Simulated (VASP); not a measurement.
# LaGa2 (P6/mmm) in VASP: further runs, part 2 of 2

VASP 6.6.1. The steps go on from the part before.

### Step 4. Single point, PBEsol

This run uses another cell than the first one, of 23.08 Å³/atom, 1.052 times its volume.

Input file INCAR:

```
SYSTEM = LaGa2
  PREC = Accurate
  ENCUT = 500
  EDIFF = 1E-6
  ISMEAR = -1
  SIGMA = 0.1
  LREAL = .FALSE.
  LASPH = .TRUE.
  NELM = 200
  ALGO = Normal
  ISIF = 2
  LWAVE = .FALSE.
  LCHARG = .FALSE.
  GGA = PS
  NBANDS = 26
  GGA_COMPAT = .FALSE.
  LMAXMIX = 6
```

Input file KPOINTS:

```
Automatic mesh
0
G
  9 9 8
  0 0 0
```

Input file POSCAR:

```
LaGa2
1.0
    4.2727163681      0.0000000000      0.0000000000
   -2.1363581841      3.7002809180      0.0000000000
    0.0000000000      0.0000000000      4.3794011944
La Ga
1 2
Direct
    0.0000000000      0.0000000000      0.0000000000
    0.3333333333      0.6666666667      0.5000000000
    0.6666666667      0.3333333333      0.5000000000
```

Potentials or basis: VASP PAW PBE potentials, release 64 (La, Ga_d).

Command:

```
$ cat potpaw_PBE.64/La/POTCAR potpaw_PBE.64/Ga_d/POTCAR > POTCAR
$ mpirun -np 1 vasp_std > vasp.out
```

OUTCAR:

```text
SYSTEM = LaGa2
   PREC = Accurate
   ENCUT = 500
   EDIFF = 1E-6
   ISMEAR = -1
   LREAL = .FALSE.
   LASPH = .TRUE.
   NELM = 200
   ISIF = 2
   GGA = PS

 ion  position               nearest neighbor table
   1  0.000  0.000  0.000-   2 3.30   3 3.30   2 3.30   3 3.30   3 3.30   3 3.30   2 3.30   2 3.30
                             3 3.30   3 3.30   2 3.30   2 3.30
   2  0.333  0.667  0.500-   3 2.47   3 2.47   3 2.47   1 3.30   1 3.30   1 3.30   1 3.30   1 3.30
                             1 3.30
   3  0.667  0.333  0.500-   2 2.47   2 2.47   2 2.47   1 3.30   1 3.30   1 3.30   1 3.30   1 3.30
                             1 3.30

  LATTYP: Found a hexagonal cell.
 ALAT       =     4.2727163681
 C/A-ratio  =     1.0249688529

  Lattice vectors:

 A1 = (   4.2727163681,   0.0000000000,   0.0000000000)
 A2 = (  -2.1363581841,   3.7002809180,   0.0000000000)
 A3 = (   0.0000000000,   0.0000000000,   4.3794011944)

Analysis of symmetry for initial positions (statically):
=====================================================================
 Subroutine PRICEL returns:
 Original cell was already a primitive cell.

 Routine SETGRP: Setting up the symmetry group for a
 hexagonal supercell.

 Subroutine GETGRP returns: Found 24 space group operations
 (whereof 24 operations were pure point group operations)
 out of a pool of 24 trial point group operations.

The static configuration has the point symmetry D_6h.

Analysis of symmetry for dynamics (positions and initial velocities):
=====================================================================
 Subroutine PRICEL returns:
 Original cell was already a primitive cell.

 Routine SETGRP: Setting up the symmetry group for a
 hexagonal supercell.

 Subroutine GETGRP returns: Found 24 space group operations
 (whereof 24 operations were pure point group operations)
[... 113 lines left out ...]
   TEBEG  =    0.0;   TEEND  =   0.0 temperature during run
   PSTRESS=    0.0 pullay stress
   NELECT =      37.0000    total number of electrons
   NUPDOWN=      -1.0000    fix difference up-down
   EMIN   =  10.00;   EMAX   =-10.00  energy-range for DOS
   EFERMI =   0.00;   METHOD = LEGACY
   ISMEAR =    -1;   SIGMA  =   0.10  broadening in eV -4-tet -1-fermi 0-gaus
   EFERMI_NEDOS =   21; number of points for ismear=-14 and -15
   IALGO  =     38    algorithm
   IMIX   =      4    mixing-type and parameters
     AMIX     =   0.40;   BMIX     =  1.00
     AMIX_MAG =   1.60;   BMIX_MAG =  1.00
  volume/ion in A,a.u.               =      23.08       155.75
  Fermi-wavevector in a.u.,A,eV,Ry     =   1.328488  2.510478 24.012648  1.764880
  Thomas-Fermi vector in A             =   2.457722
   LORBIT       =      0    0 simple, 1 ext, 2 COOP (PROOUT), +10 PAW based schemes
   GGA     = PS    functional components
   LHFCALC =     F    Hartree Fock is set to
   AEXX    =    0.0000 exact exchange contribution
   IVDW    =     0    specifies the selected vdW correction
   LEPSILON=     F    determine dielectric tensor
   LRPA    =     F    only Hartree local field effects (RPA)
 non-spin polarized calculation
  energy-cutoff  :      500.00
  volume of cell :       69.24
 maximum number of plane-waves:      1774
 NGX is ok and might be reduce to    32
   NGX = 15   NGY = 15   NGZ = 15

 number of electron      37.0000017 magnetization

 Free energy of the ion-electron system (eV)
  ---------------------------------------------------
  ext. energy  EPLUGINS =         0.00000000
  ---------------------------------------------------
  free energy    TOTEN  =       -14.24522591 eV

  energy without entropy =      -14.19057345  energy(sigma->0) =      -14.21789968

 E-fermi :   6.7371     XC(G=0): -10.7244

 val. band max:        6.7216489525   @ k =   0.2222   0.1111   0.3750
 cond. band min:       6.7598950139   @ k =   0.0000   0.0000   0.0000
 fundamental gap:      0.0382460614
 Fermi energy:         6.7370917476

 k-point     1 :       0.0000    0.0000    0.0000
  band No.  band energies     occupation
      1     -25.5985      2.00000
      2      -9.3383      2.00000
      3      -9.1539      2.00000
      4      -9.1539      2.00000
      5      -7.7585      2.00000
      6      -7.6867      2.00000
[... 685 lines left out ...]
     25       9.2558      0.00000
     26       9.2746      0.00000

 [... further k-points ...]
[... 5 lines left out ...]
  --------------------------------------------------------------------------------------
  -------------------------------------------------------------------------------------
  Total       -0.0096247     -0.0096247     -0.0017846      0.0000000     -0.0000000      0.0000000
  in kB       -0.2227123     -0.2227123     -0.0412947      0.0000000     -0.0000000      0.0000000
  external PRESSURE =      -0.1622397 kB  Pullay stress =       0.0000000 kB

 VOLUME and BASIS-vectors are now :
 -----------------------------------------------------------------------------
  energy-cutoff  :      500.00
  volume of cell :       69.24
      direct lattice vectors                 reciprocal lattice vectors
     4.272716368  0.000000000  0.000000000     0.234043151  0.135124876  0.000000000
    -2.136358184  3.700280918  0.000000000     0.000000000  0.270249752  0.000000000
     0.000000000  0.000000000  4.379401194     0.000000000  0.000000000  0.228341720

 POSITION                                       TOTAL-FORCE (eV/Angst)
 -----------------------------------------------------------------------------------
      0.00000      0.00000      0.00000         0.000000      0.000000      0.000000
     -0.00000      2.46685      2.18970        -0.000000      0.000000      0.000000
      2.13636      1.23343      2.18970         0.000000     -0.000000      0.000000
 -----------------------------------------------------------------------------------
    total drift:                                0.000000      0.000000     -0.000000

  FREE ENERGIE OF THE ION-ELECTRON SYSTEM (eV)
  ---------------------------------------------------
  free  energy   TOTEN  =       -14.2452259077 eV

  energy  without entropy=      -14.1905734537  energy(sigma->0) =      -14.21789968
```

OSZICAR:

```text
N       E                     dE             d eps       ncg     rms          rms(c)
DAV:   1     0.269937323840E+03    0.26994E+03   -0.15562E+04  3256   0.235E+03
DAV:   2     0.261060716488E+02   -0.24383E+03   -0.23130E+03  3660   0.388E+02
DAV:   3    -0.114785141826E+02   -0.37585E+02   -0.36174E+02  3804   0.153E+02
DAV:   4    -0.143079780975E+02   -0.28295E+01   -0.27159E+01  5662   0.367E+01
DAV:   5    -0.144333756284E+02   -0.12540E+00   -0.12517E+00  4652   0.622E+00    0.342E+00
DAV:   6    -0.142825173885E+02    0.15086E+00   -0.47361E-01  4740   0.894E+00    0.178E+00
DAV:   7    -0.142455144488E+02    0.37003E-01   -0.10437E-01  5446   0.301E+00    0.480E-01
DAV:   8    -0.142441575202E+02    0.13569E-02   -0.15241E-02  4588   0.115E+00    0.135E-01
DAV:   9    -0.142448908199E+02   -0.73330E-03   -0.41419E-03  5604   0.449E-01    0.726E-02
DAV:  10    -0.142450005021E+02   -0.10968E-03   -0.35390E-04  4888   0.114E-01    0.669E-02
DAV:  11    -0.142452445658E+02   -0.24406E-03   -0.18214E-03  4638   0.235E-01    0.342E-02
DAV:  12    -0.142452260131E+02    0.18553E-04   -0.18071E-04  5916   0.109E-01    0.121E-02
DAV:  13    -0.142452258344E+02    0.17867E-06   -0.45104E-05  6008   0.418E-02    0.242E-03
DAV:  14    -0.142452259077E+02   -0.73295E-07   -0.35425E-06  4296   0.121E-02
   1 F= -.14245226E+02 E0= -.14217900E+02  d E =-.546525E-01
```

It took 47 s on 1 thread of Intel Xeon 6975P-C (Granite Rapids), shared host; peak memory 0.25 GiB.

Results:

```
Free energy : -14.2452 eV
Pressure    : 0.0 GPa
```

Levels at points of the mesh, in eV from the Fermi level:
```csv
k point,band 15,band 16,band 17,band 18,band 19,band 20,band 21,band 22,band 23,band 24
"(0.00, 0.00, 0.00)",-9.08,-0.66,-0.66,-0.28,0.02,0.55,2.06,2.06,2.34,2.34
"(0.00, 0.00, 0.50)",-7.86,-3.43,0.37,0.37,1.00,1.00,1.76,1.76,1.80,1.90
```

Caveat: the PAW data sets were made with another functional, which shifts forces and pressure a little; spin-orbit coupling is left out, which moves the levels of the heavy elements.

### Step 5. Relaxation of cell and atoms, PBEsol

This run uses another cell than the first one, of 23.79 Å³/atom, 1.084 times its volume.

Input file INCAR:

```
  ALGO = Normal
  EDIFF = 1E-7
  EDIFFG = -0.01
  ENCUT = 500
  GGA = PS
  GGA_COMPAT = False
  IBRION = 2
  ISIF = 3
  ISMEAR = -1
  LASPH = True
  LCHARG = False
  LMAXMIX = 6
  LREAL = False
  LWAVE = False
  NELM = 200
  NELMIN = 4
  NSW = 100
  PREC = Accurate
  SIGMA = 0.1
```

Input file KPOINTS:

```
k-points
0
Gamma
  9 9 8
```

Input file POSCAR:

```
LaGa2
1.0
    4.3200000000      0.0000000000      0.0000000000
   -2.1600000000      3.7412300000      0.0000000000
    0.0000000000      0.0000000000      4.4160000000
La Ga
1 2
Direct
    0.0000000000      0.0000000000      0.0000000000
    0.3333333333      0.6666666667      0.5000000000
    0.6666666667      0.3333333333      0.5000000000
```

Command:

```
$ cat potpaw_PBE.64/La/POTCAR potpaw_PBE.64/Ga_d/POTCAR > POTCAR
$ mpirun -np 1 vasp_std > vasp.out
```

Wall time 88 s (1 thread of Intel Xeon 6975P-C (Granite Rapids), shared host); peak memory 0.26 GiB.

It converged, with:

```yaml
Free_energy: -14.2454 eV
Relaxed_volume: 23.08 Å³/atom
Relaxed_cell: a = 4.271 Å, b = 4.271 Å, c = 4.382 Å, α = 90.00°, β = 90.00°, γ = 120.00°
Space_group_after_relaxing_to_0.05_Å: P6/mmm (No. 191)
Energy_gained_by_relaxing: 5.2 meV/atom
Ionic_steps: 3
Pressure_after_relaxing: 0.0 GPa
```

Stress tensor (GPa, compression positive):
```
 0.05  0.00  0.00
 0.00  0.05  0.00
 0.00  0.00 -0.03
```

Step by step:
```
step  energy change (eV)  largest force (eV/Å)  pressure (GPa)  volume (Å³)
   1              0.0000                0.0000           -2.21        71.37
   2             -0.0104                0.0000            1.39        68.04
   3             -0.0157                0.0000            0.02        69.23
```

Final structure:
```yaml
crystal:
  lattice:
    - [4.27099, 0.00000, 0.00000]
    - [-2.13550, 3.69879, 0.00000]
    - [0.00000, 0.00000, 4.38232]
  atoms:
    - { symbol: La, position: [0.00000, 0.00000, 0.00000] }
    - { symbol: Ga, position: [0.33333, 0.66667, 0.50000] }
    - { symbol: Ga, position: [0.66667, 0.33333, 0.50000] }
```

Levels at points of the mesh, in eV from the Fermi level:
| k point | band 17 | band 18 | band 19 | band 20 | band 21 | band 22 |
| --- | --- | --- | --- | --- | --- | --- |
| (0.00, 0.00, 0.00) | -0.66 | -0.28 | 0.02 | 0.55 | 2.06 | 2.06 |
| (0.00, 0.00, 0.50) | 0.37 | 0.37 | 1.00 | 1.00 | 1.76 | 1.79 |

Caveat: the PAW data sets were made with another functional, which shifts forces and pressure a little; spin-orbit coupling is left out, which moves the levels of the heavy elements.

### Step 6. Relaxation of cell and atoms, PBEsol, target pressure 2 GPa, at which the enthalpy is minimised

This run uses another cell than the first one, of 23.79 Å³/atom, 1.084 times its volume.

Input file INCAR:

```
  PREC = Accurate
  ENCUT = 500
  EDIFF = 1E-7
  ISMEAR = -1
  SIGMA = 0.1
  LREAL = False
  LASPH = True
  NELM = 200
  ALGO = Normal
  ISIF = 3
  LWAVE = False
  LCHARG = False
  GGA = PS
  IBRION = 2
  NSW = 100
  EDIFFG = -0.01
  PSTRESS = 20.0
  GGA_COMPAT = False
  NELMIN = 4
  LMAXMIX = 6
```

Input file KPOINTS:

```
Automatic mesh
0
Gamma
  9 9 8
```

POSCAR is that of step 5.

Potentials or basis: VASP PAW PBE potentials, release 64 (La, Ga_d).

Command:

```
$ cat potpaw_PBE.64/La/POTCAR potpaw_PBE.64/Ga_d/POTCAR > POTCAR
$ mpirun -np 1 vasp_std > vasp.out
```

OUTCAR:

```text
PREC = Accurate
   ENCUT = 500
   EDIFF = 1E-7
   ISMEAR = -1
   LREAL = False
   LASPH = True
   NELM = 200
   ISIF = 3
   GGA = PS
   IBRION = 2
   NSW = 100
   EDIFFG = -0.01
   PSTRESS = 20.0
   NELMIN = 4

 ion  position               nearest neighbor table
   1  0.000  0.000  0.000-
   2  0.333  0.667  0.500-   3 2.49   3 2.49   3 2.49
   3  0.667  0.333  0.500-   2 2.49   2 2.49   2 2.49

  LATTYP: Found a hexagonal cell.
 ALAT       =     4.3200000000
 C/A-ratio  =     1.0222222222

  Lattice vectors:

 A1 = (   4.3200000000,   0.0000000000,   0.0000000000)
 A2 = (  -2.1600000000,   3.7412300000,   0.0000000000)
 A3 = (   0.0000000000,   0.0000000000,   4.4160000000)

Analysis of symmetry for initial positions (statically):
=====================================================================
 Subroutine PRICEL returns:
 Original cell was already a primitive cell.

[... 167 lines left out ...]
  ---------------------------------------------------
  ext. energy  EPLUGINS =         0.00000000
  ---------------------------------------------------
  free energy    TOTEN  =       -14.22977928 eV

  energy without entropy =      -14.17556108  energy(sigma->0) =      -14.20267018

------------------------ aborting loop because EDIFF is reached ----------------------------------------

  FORCE on cell =-STRESS in cart. coord.  units (eV):
  Direction    XX          YY          ZZ          XY          YZ          ZX
  --------------------------------------------------------------------------------------
  -------------------------------------------------------------------------------------
  Total       -1.1050344     -1.1050345     -0.7428652      0.0000000      0.0000000      0.0000000
  in kB      -24.8061382    -24.8061416    -16.6760581      0.0000000      0.0000000      0.0000000
  external PRESSURE =     -42.0961126 kB  Pullay stress =      20.0000000 kB
[... 221 lines left out ...]
--------------------------------------- Ionic step        7  -------------------------------------------

 number of electron      37.0000021 magnetization

 Free energy of the ion-electron system (eV)
  ---------------------------------------------------
  ext. energy  EPLUGINS =         0.00000000
  ---------------------------------------------------
  free energy    TOTEN  =       -14.23466245 eV

  energy without entropy =      -14.17888096  energy(sigma->0) =      -14.20677170

 E-fermi :   6.9678     XC(G=0): -10.8505

 val. band max:        6.9440989299   @ k =   0.2222   0.2222   0.2500
 cond. band min:       6.9769320466   @ k =   0.1111   0.1111   0.0000
 fundamental gap:      0.0328331167
 Fermi energy:         6.9678444588

 k-point     1 :       0.0000    0.0000    0.0000
  band No.  band energies     occupation
      1     -25.2604      2.00000
      2      -9.0146      2.00000
      3      -8.8310      2.00000
      4      -8.8310      2.00000
      5      -7.5417      2.00000
      6      -7.4642      2.00000
[... 589 lines left out ...]
     21       8.9623      0.00000
     22       9.0778      0.00000

 [... further k-points ...]
[... 5 lines left out ...]
  --------------------------------------------------------------------------------------
  -------------------------------------------------------------------------------------
  Total        0.8155264      0.8155265      0.8490695      0.0000000     -0.0000000     -0.0000000
  in kB       19.3766775     19.3766803     20.1736526      0.0000000     -0.0000000     -0.0000000
  external PRESSURE =      -0.3576632 kB  Pullay stress =      20.0000000 kB
[... 22 lines left out ...]
  energy  without entropy=      -14.1788809550  energy(sigma->0) =      -14.20677170

  enthalpy is  TOTEN    =       -13.3929016725 eV   P V=        0.8417607777

 reached required accuracy - stopping structural energy minimisation
```

Run time: 2.9 min. Hardware: 1 thread of Intel Xeon 6975P-C (Granite Rapids), shared host; peak memory 0.26 GiB.

Results:

```
Free energy                                            : -14.2347 eV
Relaxed volume                                         : 22.48 Å³/atom
Relaxed cell                                           : a = 4.246 Å, b = 4.246 Å, c = 4.320 Å, α = 90.00°, β = 90.00°, γ = 120.00°
Space group after relaxing (to 0.05 Å)                 : P6/mmm (No. 191)
Energy change on relaxing (the enthalpy is what falls) : -1.6 meV/atom
Ionic steps                                            : 7
Pressure after relaxing                                : 2.0 GPa
```

Stress tensor (GPa, compression positive):
```
1.94 0.00 0.00
0.00 1.94 0.00
0.00 0.00 2.02
```

The path:
| step | energy change (eV) | largest force (eV/Å) | pressure (GPa) | volume (Å³) |
| --- | --- | --- | --- | --- |
| 1 | 0.0000 | 0.0000 | -2.21 | 71.37 |
| 2 | 0.0495 | 0.0000 | 5.30 | 65.11 |
| 3 | -0.0056 | 0.0000 | 1.96 | 67.54 |
| 4 | -0.0046 | 0.0000 | 2.12 | 67.46 |
| 5 | -0.0069 | 0.0000 | 1.80 | 67.62 |
| 6 | -0.0072 | 0.0000 | 1.76 | 67.64 |
| 7 | -0.0049 | 0.0000 | 1.96 | 67.43 |

Final structure:
```
CELL_PARAMETERS angstrom
4.24555 0.00000 0.00000
-2.12278 3.67676 0.00000
0.00000 0.00000 4.31986
ATOMIC_POSITIONS crystal
La 0.00000 0.00000 0.00000
Ga 0.33333 0.66667 0.50000
Ga 0.66667 0.33333 0.50000
```

Caveat: the cell is relaxed towards a set pressure, so the enthalpy falls and the energy may rise; the PAW data sets were made with another functional, which shifts forces and pressure a little; spin-orbit coupling is left out, which moves the levels of the heavy elements.

### Step 7. Overview

| task | cell | gap on the mesh (eV) | pressure (GPa) |
| --- | --- | --- | --- |
| single point | a = 4.220, b = 4.220, c = 4.270 Å, angles 90.0, 90.0, 120.0°, 3 atoms | none | 4.0 |
| single point | a = 4.244, b = 4.244, c = 4.323 Å, angles 90.0, 90.0, 120.0°, 3 atoms | none | 2.0 |
| single point | a = 4.273, b = 4.273, c = 4.379 Å, angles 90.0, 90.0, 120.0°, 3 atoms | none | 0.0 |
| relaxation of cell and atoms | relaxed from a = 4.320, b = 4.320, c = 4.416 Å, angles 90.0, 90.0, 120.0°, 3 atoms | none | 0.0 |
| relaxation of cell and atoms | relaxed to 2 GPa from a = 4.320, b = 4.320, c = 4.416 Å, angles 90.0, 90.0, 120.0°, 3 atoms | none | 2.0 |

Alike in all rows: level PBEsol; potentials or basis VASP PAW PBE potentials, release 64 (La, Ga_d); no spin polarisation; k mesh 9 × 9 × 8; cutoff (eV) 500; smearing fermi-dirac 0.1 eV.

Caveats: the PAW data sets were made with another functional, which shifts forces and pressure a little; spin-orbit coupling is left out, which moves the levels of the heavy elements; the cell is relaxed towards a set pressure, so the enthalpy falls and the energy may rise (some runs).

Total energies depend on the potentials used, so only differences within one code and one set of settings carry meaning.
